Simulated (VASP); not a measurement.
# CaOsO3 (Pm-3m) in VASP: a series of runs

CaOsO3 is run at these levels: PBEsol; tasks: single point.

All numbers are computed with VASP 6.6.1; they aren't measurements. Logs are shortened: lines on timing, memory, paths and dates and some standing lists are left out, and cuts for length are marked.

### Step 1. The cell of the first run

It takes space group Pm-3m (No. 221, cubic). Conventional cell: a = 3.787 Å, b = 3.787 Å, c = 3.787 Å, α = 90.00°, β = 90.00°, γ = 90.00°. Within 3.5 Å of Ca (site symmetry m-3m) lie 12 O at 2.68 Å and 8 Os at 3.28 Å. Within 2.5 Å of Os (site symmetry m-3m) lie 6 O at 1.89 Å. O (site symmetry 4/mmm) has 2 Os at 1.89 Å within 2.5 Å.

### Step 2. Single point, PBEsol

Contents of INCAR:

```
PREC = Accurate
ENCUT = 520
EDIFF = 1E-7
ISMEAR = 1
SIGMA = 0.15
LREAL = False
LASPH = True
NELM = 80
ALGO = Normal
ISIF = 2
LWAVE = False
LCHARG = False
GGA = PS
NBANDS = 26
```

Contents of KPOINTS:

```
regular mesh
0
Gamma
  6 6 6
```

Contents of POSCAR:

```
CaOsO3
1.0
    3.7872944553      0.0000000000      0.0000000000
    0.0000000000      3.7872944553      0.0000000000
    0.0000000000      0.0000000000      3.7872944553
Ca Os O
1 1 3
Direct
    0.0000000000      0.0000000000      0.0000000000
    0.5000000000      0.5000000000      0.5000000000
    0.5000000000      0.5000000000      0.0000000000
    0.5000000000      0.0000000000      0.5000000000
    0.0000000000      0.5000000000      0.5000000000
```

Potentials or basis: VASP PAW PBE potentials, release 64 (Ca_sv, Os, O).

On the command line:

```
$ cat potpaw_PBE.64/Ca_sv/POTCAR potpaw_PBE.64/Os/POTCAR potpaw_PBE.64/O/POTCAR > POTCAR
$ mpirun -np 1 vasp_std > vasp.out
```

OUTCAR:

```text
PREC = Accurate
   ENCUT = 520
   EDIFF = 1E-7
   ISMEAR = 1
   LREAL = False
   LASPH = True
   NELM = 80
   ISIF = 2
   GGA = PS

 ion  position               nearest neighbor table
   1  0.000  0.000  0.000-   2 3.28   2 3.28   2 3.28   2 3.28   2 3.28   2 3.28   2 3.28   2 3.28

   2  0.500  0.500  0.500-   3 1.89   4 1.89   5 1.89   3 1.89   4 1.89   5 1.89   1 3.28   1 3.28
                             1 3.28   1 3.28   1 3.28   1 3.28   1 3.28   1 3.28
   3  0.500  0.500  0.000-   2 1.89   2 1.89
   4  0.500  0.000  0.500-   2 1.89   2 1.89
   5  0.000  0.500  0.500-   2 1.89   2 1.89

  LATTYP: Found a simple cubic cell.
 ALAT       =     3.7872944553

  Lattice vectors:

 A1 = (   3.7872944553,   0.0000000000,   0.0000000000)
 A2 = (   0.0000000000,   3.7872944553,   0.0000000000)
 A3 = (   0.0000000000,   0.0000000000,   3.7872944553)

Analysis of symmetry for initial positions (statically):
=====================================================================
 Subroutine PRICEL returns:
 Original cell was already a primitive cell.

 Routine SETGRP: Setting up the symmetry group for a
 simple cubic supercell.

 Subroutine GETGRP returns: Found 48 space group operations
 (whereof 48 operations were pure point group operations)
 out of a pool of 48 trial point group operations.

The static configuration has the point symmetry O_h .

Analysis of symmetry for dynamics (positions and initial velocities):
=====================================================================
 Subroutine PRICEL returns:
 Original cell was already a primitive cell.

 Routine SETGRP: Setting up the symmetry group for a
 simple cubic supercell.

 Subroutine GETGRP returns: Found 48 space group operations
 (whereof 48 operations were pure point group operations)
 out of a pool of 48 trial point group operations.

The dynamic configuration has the point symmetry O_h .

 Subroutine INISYM returns: Found 48 space group operations
 (whereof 48 operations are pure point group operations),
 and found     1 'primitive' translations

----------------------------------------------------------------------------------------

                                     Primitive cell

  volume of cell :      54.3234

  direct lattice vectors                    reciprocal lattice vectors
     3.787294455  0.000000000  0.000000000     0.264040732  0.000000000  0.000000000
     0.000000000  3.787294455  0.000000000     0.000000000  0.264040732  0.000000000
     0.000000000  0.000000000  3.787294455     0.000000000  0.000000000  0.264040732

  length of vectors
     3.787294455  3.787294455  3.787294455     0.264040732  0.264040732  0.264040732

  position of ions in fractional coordinates (direct lattice)
     0.000000000  0.000000000  0.000000000
     0.500000000  0.500000000  0.500000000
     0.500000000  0.500000000  0.000000000
     0.500000000  0.000000000  0.500000000
     0.000000000  0.500000000  0.500000000

  ion indices of the primitive-cell ions
   primitive index   ion index
                 1           1
                 2           2
                 3           3
                 4           4
                 5           5

----------------------------------------------------------------------------------------

 KPOINTS: regular mesh

Automatic generation of k-mesh.
 Grid dimensions read from file:
 generate k-points for:    6    6    6

 Generating k-lattice:

  Cartesian coordinates                     Fractional coordinates (reciprocal lattice)
     0.044006789  0.000000000  0.000000000     0.166666667  0.000000000  0.000000000
     0.000000000  0.044006789  0.000000000     0.000000000  0.166666667  0.000000000
     0.000000000  0.000000000  0.044006789     0.000000000  0.000000000  0.166666667

  Length of vectors
     0.044006789  0.044006789  0.044006789

  Shift w.r.t. Gamma in fractional coordinates (k-lattice)
     0.000000000  0.000000000  0.000000000

 Subroutine IBZKPT returns following result:
 ===========================================

 Found     20 irreducible k-points:

 Following reciprocal coordinates:
            Coordinates               Weight
  0.000000  0.000000  0.000000      1.000000
  0.166667  0.000000  0.000000      6.000000
  0.333333  0.000000  0.000000      6.000000
  0.500000  0.000000  0.000000      3.000000
  0.166667  0.166667  0.000000     12.000000
  0.333333  0.166667  0.000000     24.000000
[... 12 lines left out ...]
  0.500000  0.500000  0.333333      6.000000
  0.500000  0.500000  0.500000      1.000000
   k-points           NKPTS =     20   k-points in BZ     NKDIM =     20   number of bands    NBANDS=     26
   number of dos      NEDOS =    301   number of ions     NIONS =      5
   total plane-waves  NPLWV =  21952
   dimension x,y,z NGX =    28 NGY =   28 NGZ =   28
   dimension x,y,z NGXF=    56 NGYF=   56 NGZF=   56
   ions per type =               1   1   3
   NGX,Y,Z   is equivalent  to a cutoff of  12.29, 12.29, 12.29 a.u.
   NGXF,Y,Z  is equivalent  to a cutoff of  24.58, 24.58, 24.58 a.u.
 SYSTEM =  unknown system
   PREC   = accura    normal or accurate (medium, high low for compatibility)
   ISTART =      0    job   : 0-new  1-cont  2-samecut
   ICHARG =      2    charge: 1-file 2-atom 10-const
   ISPIN  =      1    spin polarized calculation?
   LNONCOLLINEAR =      F non collinear calculations
   LSORBIT =      F    spin-orbit coupling
   LASPH  =      T    aspherical Exc in radial PAW
   ENCUT  =  520.0 eV  38.22 Ry    6.18 a.u.   7.04  7.04  7.04*2*pi/ulx,y,z
   NELM   =     80;   NELMIN=  2; NELMDL= -5     # of ELM steps
   EDIFF  = 0.1E-06   stopping-criterion for ELM
   LREAL  =      F    real-space projection
   EDIFFG = 0.1E-05   stopping-criterion for IOM
   NSW    =      0    number of steps for IOM
   IBRION =     -1    ionic relax: 0-MD 1-quasi-New 2-CG
   NFREE  =      0    steps in history (QN), initial steepest desc. (CG)
   ISIF   =      2    stress and relaxation
   ISYM   =      2    0-nonsym 1-usesym 2-fastsym
   POTIM  = 0.5000    time-step for ionic-motion
   TEBEG  =    0.0;   TEEND  =   0.0 temperature during run
   PSTRESS=    0.0 pullay stress
   NELECT =      36.0000    total number of electrons
   NUPDOWN=      -1.0000    fix difference up-down
   EMIN   =  10.00;   EMAX   =-10.00  energy-range for DOS
   EFERMI =   0.00;   METHOD = LEGACY
   ISMEAR =     1;   SIGMA  =   0.15  broadening in eV -4-tet -1-fermi 0-gaus
   EFERMI_NEDOS =   21; number of points for ismear=-14 and -15
   IALGO  =     38    algorithm
   IMIX   =      4    mixing-type and parameters
     AMIX     =   0.40;   BMIX     =  1.00
     AMIX_MAG =   1.60;   BMIX_MAG =  1.00
  volume/ion in A,a.u.               =      10.86        73.32
  Fermi-wavevector in a.u.,A,eV,Ry     =   1.427293  2.697193 27.717332  2.037166
  Thomas-Fermi vector in A             =   2.547478
   LORBIT       =      0    0 simple, 1 ext, 2 COOP (PROOUT), +10 PAW based schemes
   GGA     = PS    functional components
   LHFCALC =     F    Hartree Fock is set to
   AEXX    =    0.0000 exact exchange contribution
   IVDW    =     0    specifies the selected vdW correction
   LEPSILON=     F    determine dielectric tensor
   LRPA    =     F    only Hartree local field effects (RPA)
 non-spin polarized calculation
 Methfessel and Paxton  Order N= 1 SIGMA  =   0.15
  energy-cutoff  :      520.00
  volume of cell :       54.32
 maximum number of plane-waves:      1492
   NGX = 15   NGY = 15   NGZ = 15

 number of electron      35.9999981 magnetization

 Free energy of the ion-electron system (eV)
  ---------------------------------------------------
  ext. energy  EPLUGINS =         0.00000000
  ---------------------------------------------------
  free energy    TOTEN  =       -37.69039755 eV

  energy without entropy =      -37.68020796  energy(sigma->0) =      -37.68700102

 E-fermi :   7.6258     XC(G=0): -12.0902

 val. band max:        7.5806326369   @ k =   0.3333   0.3333   0.1667
 cond. band min:       7.6329304161   @ k =   0.5000   0.5000   0.0000
 fundamental gap:      0.0522977792
 Fermi energy:         7.6258383528

 k-point     1 :       0.0000    0.0000    0.0000
  band No.  band energies     occupation
      1     -34.1967      2.00000
      2     -15.2651      2.00000
      3     -15.2651      2.00000
      4     -15.2651      2.00000
      5     -14.4260      2.00000
      6     -13.2410      2.00000
[... 18 lines left out ...]
     25      11.3884      0.00000
     26      11.3884      0.00000

 k-point     2 :       0.1667    0.0000    0.0000
  band No.  band energies     occupation
      1     -34.1940      2.00000
      2     -15.4630      2.00000
      3     -15.2611      2.00000
      4     -15.2611      2.00000
      5     -14.1257      2.00000
      6     -13.2305      2.00000
[... 18 lines left out ...]
     25      11.2698      0.00000
     26      11.5783      0.00000

 k-point     3 :       0.3333    0.0000    0.0000
  band No.  band energies     occupation
      1     -34.1887      2.00000
      2     -15.7308      2.00000
      3     -15.2529      2.00000
      4     -15.2529      2.00000
      5     -13.6290      2.00000
      6     -13.2090      2.00000
[... 18 lines left out ...]
     25      11.9266      0.00000
     26      11.9267      0.00000

 k-point     4 :       0.5000    0.0000    0.0000
  band No.  band energies     occupation
      1     -34.1861      2.00000
      2     -15.8379      2.00000
      3     -15.2489      2.00000
      4     -15.2489      2.00000
      5     -13.4124      2.00000
      6     -13.1982      2.00000
[... 18 lines left out ...]
     25      12.0691      0.00000
     26      12.0691      0.00000
[... 380 lines left out ...]
      1     -34.1730      2.00000
      2     -15.4564      2.00000
      3     -15.3884      2.00000
      4     -15.3457      2.00000
      5     -12.7511      2.00000
      6     -12.6157      2.00000
[... 18 lines left out ...]
     25      13.9502      0.00000
     26      13.9541      0.00000

 k-point    19 :       0.5000    0.5000    0.3333
  band No.  band energies     occupation
      1     -34.1708      2.00000
      2     -15.4106      2.00000
      3     -15.4106      2.00000
      4     -15.3408      2.00000
      5     -12.7405      2.00000
      6     -12.3305      2.00000
[... 18 lines left out ...]
     25      13.5185      0.00000
     26      14.4164      0.00000

 k-point    20 :       0.5000    0.5000    0.5000
  band No.  band energies     occupation
      1     -34.1686      2.00000
      2     -15.3781      2.00000
      3     -15.3781      2.00000
      4     -15.3781      2.00000
      5     -12.3797      2.00000
      6     -12.3797      2.00000
[... 18 lines left out ...]
     25      13.0801      0.00000
     26      15.6378      0.00000

------------------------ aborting loop because EDIFF is reached ----------------------------------------

  FORCE on cell =-STRESS in cart. coord.  units (eV):
  Direction    XX          YY          ZZ          XY          YZ          ZX
  --------------------------------------------------------------------------------------
  -------------------------------------------------------------------------------------
  Total        8.2919019      8.2919019      8.2919019      0.0000000      0.0000000     -0.0000000
  in kB      244.5555493    244.5555493    244.5555493      0.0000000      0.0000000     -0.0000000
  external PRESSURE =     244.5555493 kB  Pullay stress =       0.0000000 kB

 VOLUME and BASIS-vectors are now :
 -----------------------------------------------------------------------------
  energy-cutoff  :      520.00
  volume of cell :       54.32
      direct lattice vectors                 reciprocal lattice vectors
     3.787294455  0.000000000  0.000000000     0.264040732  0.000000000  0.000000000
     0.000000000  3.787294455  0.000000000     0.000000000  0.264040732  0.000000000
     0.000000000  0.000000000  3.787294455     0.000000000  0.000000000  0.264040732

 POSITION                                       TOTAL-FORCE (eV/Angst)
 -----------------------------------------------------------------------------------
      0.00000      0.00000      0.00000         0.000000      0.000000      0.000000
      1.89365      1.89365      1.89365         0.000000      0.000000      0.000000
      1.89365      1.89365      0.00000         0.000000      0.000000      0.000000
      1.89365      0.00000      1.89365         0.000000      0.000000      0.000000
      0.00000      1.89365      1.89365         0.000000      0.000000      0.000000
 -----------------------------------------------------------------------------------
    total drift:                                0.000000      0.000000      0.000000

  FREE ENERGIE OF THE ION-ELECTRON SYSTEM (eV)
  ---------------------------------------------------
  free  energy   TOTEN  =       -37.6903975545 eV

  energy  without entropy=      -37.6802079633  energy(sigma->0) =      -37.68700102
```

Wall time 53 s (1 thread of Intel Xeon 8259CL, shared host); peak memory 0.18 GiB.

Results:

| Item | Value |
| --- | --- |
| Free energy | -37.6904 eV |
| Pressure | 24.5 GPa |
| Band gap on the k mesh | zero (bands 18 and 19 overlap by 4.81 eV) |

Caveat: the cell stands under pressure; the PAW data sets were made with another functional, which shifts forces and pressure a little; spin-orbit coupling is left out, which moves the levels of the heavy elements.

### Step 3. Single point, PBEsol

This run uses another cell than the first one, of 11.36 Å³/atom.

Contents of INCAR:

```
SYSTEM = CaOsO3
PREC = Accurate ; ENCUT = 520
EDIFF = 1E-7 ; ISMEAR = 1
SIGMA = 0.15 ; LREAL = .False.
LASPH = .True. ; NELM = 100
ALGO = Normal ; ISIF = 2
LWAVE = .False. ; LCHARG = .False.
GGA = PS ; NBANDS = 26
```

Contents of KPOINTS:

```
regular mesh
0
Gamma
  6 6 6
  0 0 0
```

Changes to POSCAR since step 2:

```diff
@@ -2,5 +2,5 @@
 1.0
-    3.7872944553      0.0000000000      0.0000000000
-    0.0000000000      3.7872944553      0.0000000000
-    0.0000000000      0.0000000000      3.7872944553
+    3.8438295732      0.0000000000      0.0000000000
+    0.0000000000      3.8438295732      0.0000000000
+    0.0000000000      0.0000000000      3.8438295732
 Ca Os O
```

Potentials or basis: VASP PAW PBE potentials, release 64 (Ca_sv, Os, O).

On the command line:

```
$ cat potpaw_PBE.64/Ca_sv/POTCAR potpaw_PBE.64/Os/POTCAR potpaw_PBE.64/O/POTCAR > POTCAR
$ mpirun -np 1 vasp_std > vasp.out
```

Run time: 63 s. Hardware: 1 thread of Intel Xeon 8259CL, shared host; peak memory 0.19 GiB.

The run converged. Its results:

```yaml
Free_energy: -37.9671 eV
Pressure: 11.4 GPa
Band_gap_on_the_k_mesh: zero (bands 18 and 19 overlap by 4.49 eV)
```

Levels at points of the mesh, in eV from the Fermi level:
```csv
k point,band 13,band 14,band 15,band 16,band 17,band 18,band 19,band 20,band 21,band 22
"(0.00, 0.00, 0.00)",-4.53,-4.09,-4.09,-4.09,-3.46,-3.46,-3.46,0.73,0.73,1.80
"(0.50, 0.00, 0.00)",-6.13,-5.32,-4.36,-4.36,-3.31,0.02,0.02,0.77,3.24,3.26
"(0.50, 0.50, 0.00)",-5.65,-5.31,-5.31,-3.36,0.00,0.00,0.67,2.06,3.47,3.91
"(0.50, 0.50, 0.50)",-8.67,-3.27,-3.27,-3.27,1.03,1.03,1.03,2.82,2.82,2.82
```

Caveat: the cell stands under pressure; the PAW data sets were made with another functional, which shifts forces and pressure a little; spin-orbit coupling is left out, which moves the levels of the heavy elements.

(Continued in part 2 of 2.)
